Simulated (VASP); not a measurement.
# CaHg (P1) in VASP: notebook, part 2 of 2

VASP 6.6.1. Earlier steps stand in the parts before.

**3. Single point, PBEsol**

INCAR reads:

```
SYSTEM = CaHg
PREC = Accurate
ENCUT = 520
EDIFF = 1E-6
ISMEAR = 1
SIGMA = 0.01
LREAL = .False.
LASPH = .True.
NELM = 80
ALGO = Normal
ISIF = 2
LWAVE = .False.
LCHARG = .False.
GGA = PS
NBANDS = 18
```

KPOINTS reads:

```
Automatic mesh
0
Gamma
  3 3 3
  0 0 0
```

POSCAR reads:

```
CaHg
1.0
    3.7546550000      0.0000000000      0.0000000000
    0.0000000000      3.7546550000      0.0000000000
    0.0000000000      0.0000000000      3.7546550000
Ca Hg
1 1
Direct
   -0.0023389009      0.0054916236     -0.0127824192
    0.5004673102      0.4989027811      0.5025539110
```

Potentials or basis: VASP PAW PBE potentials, release 64 (Ca_sv, Hg).

Command:

```console
$ cat potpaw_PBE.64/Ca_sv/POTCAR potpaw_PBE.64/Hg/POTCAR > POTCAR
$ mpirun -np 1 vasp_std > vasp.out
```

OUTCAR:

```text
SYSTEM = CaHg
   PREC = Accurate
   ENCUT = 520
   EDIFF = 1E-6
   ISMEAR = 1
   LREAL = .False.
   LASPH = .True.
   NELM = 80
   ISIF = 2
   GGA = PS

 ion  position               nearest neighbor table
   1  0.998  0.005  0.987-   2 3.20   2 3.21   2 3.23   2 3.24   2 3.27   2 3.28   2 3.29   2 3.31

   2  0.500  0.499  0.503-   1 3.20   1 3.21   1 3.23   1 3.24   1 3.27   1 3.28   1 3.29   1 3.31

  LATTYP: Found a simple cubic cell.
 ALAT       =     3.7546550000

  Lattice vectors:

 A1 = (   3.7546550000,   0.0000000000,   0.0000000000)
 A2 = (   0.0000000000,   3.7546550000,   0.0000000000)
 A3 = (   0.0000000000,   0.0000000000,   3.7546550000)

Analysis of symmetry for initial positions (statically):
=====================================================================
 Subroutine PRICEL returns:
 Original cell was already a primitive cell.

 Routine SETGRP: Setting up the symmetry group for a
 simple cubic supercell.

 Subroutine GETGRP returns: Found  1 space group operations
 (whereof  1 operations were pure point group operations)
 out of a pool of 48 trial point group operations.

The static configuration has the point symmetry C_1 .
[... 147 lines left out ...]

  energy without entropy =       -3.26638701  energy(sigma->0) =       -3.26756394

 E-fermi :   3.1945     XC(G=0):  -9.9183

 val. band max:        3.1944442636   @ k =   0.3333  -0.3333   0.3333
 cond. band min:       3.1947784474   @ k =  -0.3333  -0.3333   0.3333
 fundamental gap:      0.0003341839
 Fermi energy:         3.1944509674

 k-point     1 :       0.0000    0.0000    0.0000
  band No.  band energies     occupation
      1     -37.7364      2.00000
      2     -18.8012      2.00000
      3     -18.7990      2.00000
      4     -18.7978      2.00000
      5      -4.3494      2.00000
      6      -4.3452      2.00000
[... 271 lines left out ...]
      5      -4.1744      2.00000
      6      -4.1091      2.00000
[... 10 lines left out ...]
     17       9.5780      0.00000
     18       9.5793      0.00000

------------------------ aborting loop because EDIFF is reached ----------------------------------------

  FORCE on cell =-STRESS in cart. coord.  units (eV):
  Direction    XX          YY          ZZ          XY          YZ          ZX
  --------------------------------------------------------------------------------------
  -------------------------------------------------------------------------------------
  Total        0.1267635      0.1349100      0.1434628      0.0006908      0.0007045     -0.0006058
  in kB        3.8370257      4.0836145      4.3424997      0.0209085      0.0213260     -0.0183357
  external PRESSURE =       4.0877133 kB  Pullay stress =       0.0000000 kB

 VOLUME and BASIS-vectors are now :
 -----------------------------------------------------------------------------
  energy-cutoff  :      520.00
  volume of cell :       52.93
      direct lattice vectors                 reciprocal lattice vectors
     3.754655000  0.000000000  0.000000000     0.266336055  0.000000000  0.000000000
     0.000000000  3.754655000  0.000000000     0.000000000  0.266336055  0.000000000
     0.000000000  0.000000000  3.754655000     0.000000000  0.000000000  0.266336055

 POSITION                                       TOTAL-FORCE (eV/Angst)
 -----------------------------------------------------------------------------------
      3.74587      0.02062      3.70666         0.018164     -0.042877      0.101741
      1.87908      1.87321      1.88692        -0.018164      0.042877     -0.101741
 -----------------------------------------------------------------------------------
    total drift:                               -0.000112      0.000157      0.000016

  FREE ENERGIE OF THE ION-ELECTRON SYSTEM (eV)
  ---------------------------------------------------
  free  energy   TOTEN  =        -3.2681523984 eV

  energy  without entropy=       -3.2663870119  energy(sigma->0) =       -3.26756394
```

It took 20 s on 1 thread of Intel Xeon Platinum 8259CL at 2.50GHz (Skylake/Cascade Lake), shared host; peak memory 0.16 GiB.

Results:

```
Free energy            : -3.2682 eV
Pressure               : 0.4 GPa
Largest force          : 0.112 eV/Å
Band gap on the k mesh : zero (band 11 reaches 5.01 eV, above the bottom of band 12 at 3.19 eV)
```

Forces in eV/Å, atoms in the order of the input:
```
Ca   0.018 -0.043  0.102
Hg  -0.018  0.043 -0.102
```

Caveat: the k points lie up to 0.56 Å⁻¹ apart; the PAW data sets were made with another functional, which shifts forces and pressure a little; spin-orbit coupling is left out, which moves the levels of the heavy elements.

**4. Single point, PBEsol**

INCAR reads:

```
PREC = Accurate
ENCUT = 520
EDIFF = 1E-6
ISMEAR = 1
SIGMA = 0.01
LREAL = F
LASPH = T
NELM = 80
ALGO = Normal
ISIF = 2
LWAVE = F
LCHARG = F
GGA = PS
NBANDS = 18
```

KPOINTS reads:

```
Automatic mesh
0
Gamma
  3 3 3
```

POSCAR reads:

```
CaHg
1.0
    3.7546550000      0.0000000000      0.0000000000
    0.0000000000      3.7546550000      0.0000000000
    0.0000000000      0.0000000000      3.7546550000
Ca Hg
1 1
Direct
   -0.0027166238      0.0063784177     -0.0148455400
    0.5005427792      0.4987256007      0.5029661201
```

Command:

```console
$ cat potpaw_PBE.64/Ca_sv/POTCAR potpaw_PBE.64/Hg/POTCAR > POTCAR
$ mpirun -np 1 vasp_std > vasp.out
```

Wall time 22 s (1 thread of Intel Xeon Platinum 8259CL at 2.50GHz (Skylake/Cascade Lake), shared host); peak memory 0.16 GiB.

The run converged. Its results:

```yaml
Free_energy: -3.2669 eV
Pressure: 0.4 GPa
Largest_force: 0.129 eV/Å
Band_gap_on_the_k_mesh: zero (band 11 reaches 5.00 eV, above the bottom of band 12 at 3.19 eV)
```

Forces in eV/Å, atoms in the order of the input:
```
Ca   0.021 -0.049  0.118
Hg  -0.021  0.049 -0.118
```

Levels at points of the mesh, in eV from the Fermi level:
| k point | band 8 | band 9 | band 10 | band 11 | band 12 | band 13 | band 14 | band 15 |
| --- | --- | --- | --- | --- | --- | --- | --- | --- |
| (0.00, 0.00, 0.00) | -7.05 | -7.04 | -7.04 | 1.81 | 1.83 | 4.37 | 4.37 | 4.42 |

Caveat: the k points lie up to 0.56 Å⁻¹ apart; the PAW data sets were made with another functional, which shifts forces and pressure a little; spin-orbit coupling is left out, which moves the levels of the heavy elements.
